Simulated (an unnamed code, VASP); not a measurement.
# Al3GaN4 (Pm): VASP beside the unnamed code, part 2 of 2

Aim: how closely do two programs agree when they are given the same cell, functional and k mesh? The cell is taken from a series of runs on this material, whose earlier steps may have relaxed, scaled, displaced or heated it; both programs get it as it stands.

VASP 6.6.1 and the unnamed code.

So far: The structure; the unnamed code: relaxation of cell and atoms, r2SCAN.

### Step 3. VASP: relaxation of cell and atoms, r2SCAN

Level of this step: r2SCAN; plane waves and PAW (Al, Ga_d, N) (VASP).

The same cell, functional and mesh now go to VASP, with its own data sets.

Lines of VASP's logs that name or quote its potential files are left out.

Contents of INCAR:

```
SYSTEM = Al3GaN4
PREC = Accurate
ENCUT = 660
EDIFF = 1E-07
NELM = 120
ISMEAR = 0
SIGMA = 0.01
LREAL = .FALSE.
ALGO = Normal
METAGGA = R2SCAN
LASPH = .TRUE.
NBANDS = 29
LORBIT = 11
LWAVE = .FALSE.
LCHARG = .FALSE.
ISIF = 3
IBRION = 2
NSW = 80
EDIFFG = -0.005
GGA_COMPAT = .FALSE.
NELMIN = 4
EFERMI = MIDGAP
LMIXTAU = .TRUE.
KPAR = 2
```

Contents of POSCAR:

```
Al3GaN4
1.0
    5.0376940000      0.0000000000      0.0000000000
    0.0000000000      3.1254380000      0.0000000000
   -0.0033560000      0.0000000000      5.4111720000
Al Ga N
3 1 4
Direct
    0.5000987343      0.5000000000      0.1672803969
    0.0007634724      0.5000000000      0.8349644033
    0.0008864755      0.0000000000      0.3315828808
    0.4997148786      0.0000000000      0.6661638181
    0.1101353294      0.0000000000      0.6662955825
    0.1225864524      0.5000000000      0.1671739505
    0.6259035041      0.5000000000      0.8412774534
    0.6235098007      0.0000000000      0.3252628081
```

Contents of KPOINTS:

```
Automatic mesh
0
Gamma
6 9 5
0 0 0
```

The projector-augmented-wave data sets are Al, Ga_d and N (PBE family, release 64).

Command:

```
$ mpirun -np 2 vasp_std
```

Numbers of over 12 decimals in the logs are rounded to 6 here.

The program printed:

```text
[banner, memory and clock lines left out]
running    2 mpi-ranks, on    1 nodes
 distrk:  each k-point on    1 cores,    2 groups
 distr:  one band on    1 cores,    1 groups

 POSCAR found type information on POSCAR AlGaN
 POSCAR found :  3 types and       8 ions
|                                                                             |
|               ----> ADVICE to this user running VASP <----                  |
|                                                                             |
|     You enforced a specific xc type in the INCAR file but a different       |
|     [... a line on the potential file left out ...]
|     I HOPE YOU KNOW WHAT YOU ARE DOING!                                     |
|                                                                             |

 LDA part: xc-table for (None), standard interpolation
 POSCAR, INCAR and KPOINTS ok, starting setup
 FFT: planning ... GRIDC
 FFT: planning ... GRID_SOFT
 FFT: planning ... GRID
 WAVECAR not read
 entering main loop
       N       E                     dE             d eps       ncg     rms          rms(c)
DAV:   1     0.390793222882E+03    0.39079E+03   -0.23073E+04  4911   0.221E+03
DAV:   2    -0.337174426960E+02   -0.42451E+03   -0.39905E+03  5344   0.586E+02
DAV:   3    -0.946215066256E+02   -0.60904E+02   -0.59964E+02  5255   0.174E+02
DAV:   4    -0.975456208851E+02   -0.29241E+01   -0.29108E+01  6259   0.422E+01
DAV:   5    -0.976029643805E+02   -0.57343E-01   -0.57274E-01  5723   0.572E+00    0.171E+01
DAV:   6    -0.812232729620E+02    0.16380E+02   -0.27773E+01  7021   0.542E+01    0.705E+00
DAV:   7    -0.784019832903E+02    0.28213E+01   -0.27867E+00  5254   0.133E+01    0.407E+00
DAV:   8    -0.831487723642E+02   -0.47468E+01   -0.35378E+00  5824   0.152E+01    0.324E+00
DAV:   9    -0.799289202097E+02    0.32199E+01   -0.15983E+00  4775   0.102E+01    0.564E-01
DAV:  10    -0.795280242116E+02    0.40090E+00   -0.30799E-01  5617   0.494E+00    0.309E-01
DAV:  11    -0.795065145774E+02    0.21510E-01   -0.67784E-02  4805   0.249E+00    0.395E-01
DAV:  12    -0.795232416292E+02   -0.16727E-01   -0.44667E-03  6744   0.650E-01    0.298E-01
DAV:  13    -0.795528113033E+02   -0.29570E-01   -0.65531E-03  4820   0.789E-01    0.163E-01
DAV:  14    -0.795571844576E+02   -0.43732E-02   -0.25407E-03  5221   0.490E-01    0.519E-02
DAV:  15    -0.795572759435E+02   -0.91486E-04   -0.48716E-04  5754   0.201E-01    0.453E-02
DAV:  16    -0.795572838061E+02   -0.78626E-05   -0.44893E-05  7190   0.104E-01    0.365E-02
DAV:  17    -0.795573015350E+02   -0.17729E-04   -0.67029E-05  6633   0.145E-01    0.178E-02
DAV:  18    -0.795573658358E+02   -0.64301E-04   -0.18426E-05  5025   0.415E-02    0.116E-02
DAV:  19    -0.795573742785E+02   -0.84428E-05   -0.89103E-06  6396   0.358E-02    0.505E-03
DAV:  20    -0.795573837607E+02   -0.94822E-05   -0.23286E-06  5615   0.205E-02    0.388E-03
DAV:  21    -0.795573857336E+02   -0.19729E-05   -0.20799E-06  5753   0.130E-02    0.166E-03
DAV:  22    -0.795573863700E+02   -0.63645E-06   -0.21790E-07  4089   0.521E-03    0.118E-03
DAV:  23    -0.795573864461E+02   -0.76074E-07   -0.55907E-08  2745   0.280E-03
   1 F= -.79557386E+02 E0= -.79557386E+02  d E =-.795574E+02
[...]
2 F= -.79557409E+02 E0= -.79557409E+02  d E =-.227732E-04
[...]
3 F= -.79557409E+02 E0= -.79557409E+02  d E =-.227585E-04
 curvature:  -0.50 expect dE=-0.777E-05 dE for cont linesearch -0.451E-08
 trial: gam= 0.32424 g(F)=  0.119E-04 g(S)=  0.371E-05 ort = 0.646E-06 (trialstep = 0.999E+00)
 search vector abs. value=  0.208E-04
 bond charge predicted
       N       E                     dE             d eps       ncg     rms          rms(c)
DAV:   1    -0.795574197639E+02   -0.10554E-04   -0.27467E-03  4805   0.406E-01    0.184E-02
DAV:   2    -0.795574208565E+02   -0.10926E-05   -0.85651E-05  6670   0.102E-01    0.911E-03
DAV:   3    -0.795574184707E+02    0.23859E-05   -0.62466E-06  7450   0.374E-02    0.322E-03
DAV:   4    -0.795574182803E+02    0.19037E-06   -0.26154E-06  6268   0.142E-02    0.142E-03
DAV:   5    -0.795574183071E+02   -0.26819E-07   -0.73707E-07  5040   0.809E-03
   4 F= -.79557418E+02 E0= -.79557418E+02  d E =-.910254E-05
 trial-energy change:   -0.000009  1 .order   -0.000008   -0.000016   -0.000001
 step:   1.0556(harm=  1.0720)  dis= 0.00049  next Energy=   -79.557418 (dE=-0.913E-05)
 reached required accuracy - stopping structural energy minimisation
```

Parts of OUTCAR (step 3):

```text
ion  position               nearest neighbor table
   1  0.500  0.500  0.167-   7 1.87   8 1.89   8 1.89   6 1.90   2 3.09   3 3.09   3 3.09   3 3.10
                             3 3.10   2 3.10   4 3.12   4 3.12   4 3.13   4 3.13
   2  0.001  0.500  0.835-   7 1.89   5 1.89   5 1.89   6 1.90   1 3.09   4 3.10   4 3.10   1 3.10
                             4 3.11   4 3.11   3 3.11   3 3.11   3 3.14   3 3.14
   3  0.001  0.000  0.332-   5 1.89   6 1.90   6 1.90   8 1.90   1 3.09   1 3.09   4 3.10   1 3.10
                             1 3.10   4 3.11   2 3.11   2 3.11   2 3.14   2 3.14
   4  0.500  0.000  0.666-   7 1.93   7 1.93   8 1.95   5 1.96   3 3.10   2 3.10   2 3.10   2 3.11
                             2 3.11   3 3.11   1 3.12   1 3.12   1 3.13   1 3.13
   5  0.110  0.000  0.666-   2 1.89   2 1.89   3 1.89   4 1.96
   6  0.123  0.500  0.167-   2 1.90   3 1.90   3 1.90   1 1.90
   7  0.626  0.500  0.841-   1 1.87   2 1.89   4 1.93   4 1.93
   8  0.624  0.000  0.325-   1 1.89   1 1.89   3 1.90   4 1.95

  LATTYP: Found a simple monoclinic cell.
 ALAT       =     5.0376940000
 B/A-ratio  =     0.6204104497
 C/A-ratio  =     1.0741369048
 COS(beta)  =    -0.0006201982

 Subroutine GETGRP returns: Found  2 space group operations
 (whereof  2 operations were pure point group operations)

The static configuration has the point symmetry C_1h.

 Found     80 irreducible k-points:

   k-points           NKPTS =     80   k-points in BZ     NKDIM =     80   number of bands    NBANDS=     29

   dimension x,y,z NGX =    42 NGY =   28 NGZ =   48
   dimension x,y,z NGXF=    84 NGYF=   56 NGZF=   96

   ENCUT  =  660.0 eV  48.51 Ry    6.96 a.u.  10.55  6.55 11.33*2*pi/ulx,y,z

   NELECT =      42.0000    total number of electrons

 k-points in reciprocal lattice and weights: Automatic mesh
   0.00000000  0.00000000  0.00000000       0.004
   0.16666667  0.00000000  0.00000000       0.007
   0.33333333  0.00000000 -0.00000000       0.007
   0.50000000  0.00000000 -0.00000000       0.004
   0.00000000  0.11111111  0.00000000       0.007
   0.16666667  0.11111111  0.00000000       0.015
   0.33333333  0.11111111 -0.00000000       0.015
   0.50000000  0.11111111 -0.00000000       0.007
   0.00000000  0.22222222  0.00000000       0.007
[...]
-0.33333333  0.44444444  0.40000000       0.015
  -0.16666667  0.44444444  0.40000000       0.015

 average (electrostatic) potential at core
       1 -74.8461       2 -74.9168       3 -74.9678       4 -67.1905       5 -63.3056
       6 -63.1588       7 -63.3980       8 -63.2936

 E-fermi :   7.7333

 k-point     1 :       0.0000    0.0000    0.0000
  band No.  band energies     occupation
    ...
     17       4.7375      2.00000
     18       4.8906      2.00000
     19       5.5575      2.00000
     20       5.6397      2.00000
     21       5.6573      2.00000
     22       9.8093      0.00000
     23      11.8847      0.00000
     24      12.2609      0.00000
     25      12.4785      0.00000
     26      14.1265      0.00000
    ...

 k-point     2 :       0.1667    0.0000    0.0000
  band No.  band energies     occupation
    ...
     17       4.7826      2.00000
     18       4.8357      2.00000
     19       5.0337      2.00000
     20       5.5150      2.00000
     21       5.6045      2.00000
     22      10.2753      0.00000
     23      11.5446      0.00000
     24      12.1582      0.00000
     25      12.5691      0.00000
     26      14.7989      0.00000
    ...

 k-point     3 :       0.3333    0.0000   -0.0000
  band No.  band energies     occupation
    ...
     17       4.4837      2.00000
     18       4.8892      2.00000
     19       4.8899      2.00000
     20       5.4018      2.00000
     21       5.4813      2.00000
     22      10.8667      0.00000
     23      11.5190      0.00000
     24      12.0472      0.00000
     25      12.6315      0.00000
     26      15.0435      0.00000
    ...

  Total       -0.0064456     -0.0126549     -0.0119728      0.0000000      0.0000000     -0.0005144
  in kB       -0.1212117     -0.2379813     -0.2251526      0.0000000      0.0000000     -0.0096739
  external PRESSURE =      -0.1947819 kB  Pullay stress =       0.0000000 kB

  energy-cutoff  :      660.00
  volume of cell :       85.20
      direct lattice vectors                 reciprocal lattice vectors
     5.038701703  0.000000000 -0.000230927     0.198463828  0.000000000  0.000132245
     0.000000000  3.125028429  0.000000000     0.000000000  0.319997089  0.000000000
    -0.003605398  0.000000000  5.410726026     0.000008470  0.000000000  0.184818086

 POSITION                                       TOTAL-FORCE (eV/Angst)
 -----------------------------------------------------------------------------------
      2.51947      1.56251      0.90501         0.003546      0.000000     -0.000398
      0.00043      1.56251      4.51835        -0.002710      0.000000     -0.001411
      0.00353      0.00000      1.79369         0.002087      0.000000      0.002146
      2.51441      0.00000      3.60409        -0.000651      0.000000     -0.000308
      0.55240      0.00000      3.60506        -0.003292      0.000000      0.001616
      0.61832      1.56251      0.90463        -0.002197      0.000000     -0.000456
      3.15017      1.56251      4.55170         0.000609      0.000000     -0.001708
      3.14097      0.00000      1.75982         0.002608      0.000000      0.000519
 -----------------------------------------------------------------------------------
    total drift:                               -0.048104     -0.000000     -0.007651

  FREE ENERGIE OF THE ION-ELECTRON SYSTEM (eV)
  ---------------------------------------------------
  free  energy   TOTEN  =       -79.5574183071 eV

  energy  without entropy=      -79.5574183071  energy(sigma->0) =      -79.55741831

 reached required accuracy - stopping structural energy minimisation

 total charge
# of ion       s       p       d       tot
------------------------------------------
    1        0.370   0.452   0.000   0.822
    2        0.368   0.447   0.000   0.815
    3        0.365   0.443   0.000   0.808
    4        0.753   0.895  10.203  11.851
    5        1.227   2.632   0.000   3.859
    6        1.226   2.655   0.000   3.881
    7        1.229   2.621   0.000   3.850
    8        1.227   2.636   0.000   3.864
--------------------------------------------------
tot          6.766  12.782  10.203  29.750

[... 3 further parts left out ...]
```

The run keeps the 2 symmetry operations of its start, so it cannot find a distortion of lower symmetry.

### Step 4. Differences

Known differences besides the potentials themselves: VASP keeps PBE cores, the unnamed code makes them for the functional; fixed occupations in the unnamed code, narrow Gaussian smearing in VASP; the cutoff is 500 eV in the unnamed code and 660 eV in VASP; the unnamed code adds a Pulay correction to the stress that steers its cell, VASP none. Total energies have different zeros and are not compared.

Both answers:

```
                                         quantity  unnamed  VASP  difference
                                      volume (Å³)   85.17  85.20     -0.03 %
edge a after relaxation, in the typed setting (Å)   5.038  5.039     -0.02 %
edge b after relaxation, in the typed setting (Å)   3.125  3.125     +0.00 %
edge c after relaxation, in the typed setting (Å)   5.410  5.411     -0.01 %
```

### Step 5. Summary of results

```
difference in volume (relaxation of cell and atoms, r2SCAN) : -0.029 %
```

What this shows: The difference in volume is -0.029 % (relaxation of cell and atoms, r2SCAN), within the 1.2 % picked in this series as the mark of a large difference, as far as the stopping tolerances let one tell. Such differences can come from data sets, numerical settings and the points named under the comparisons, not from the functional's error against experiment.

[Lines on the potential files, build, host, timing and source positions are cut from VASP's logs without a mark.]

[Logs are printed without paths, hosts, clocks, repeated set-up lines and the standing remarks that a program may print on its own settings, such as how far it seeks lower states.]

[Hosts, paths, dates, database ids (printed as entryN), source tags and the programs' standing remarks are cut or masked in the printed files.]

[VASP runs that did not converge can be left out without a line of their own.]
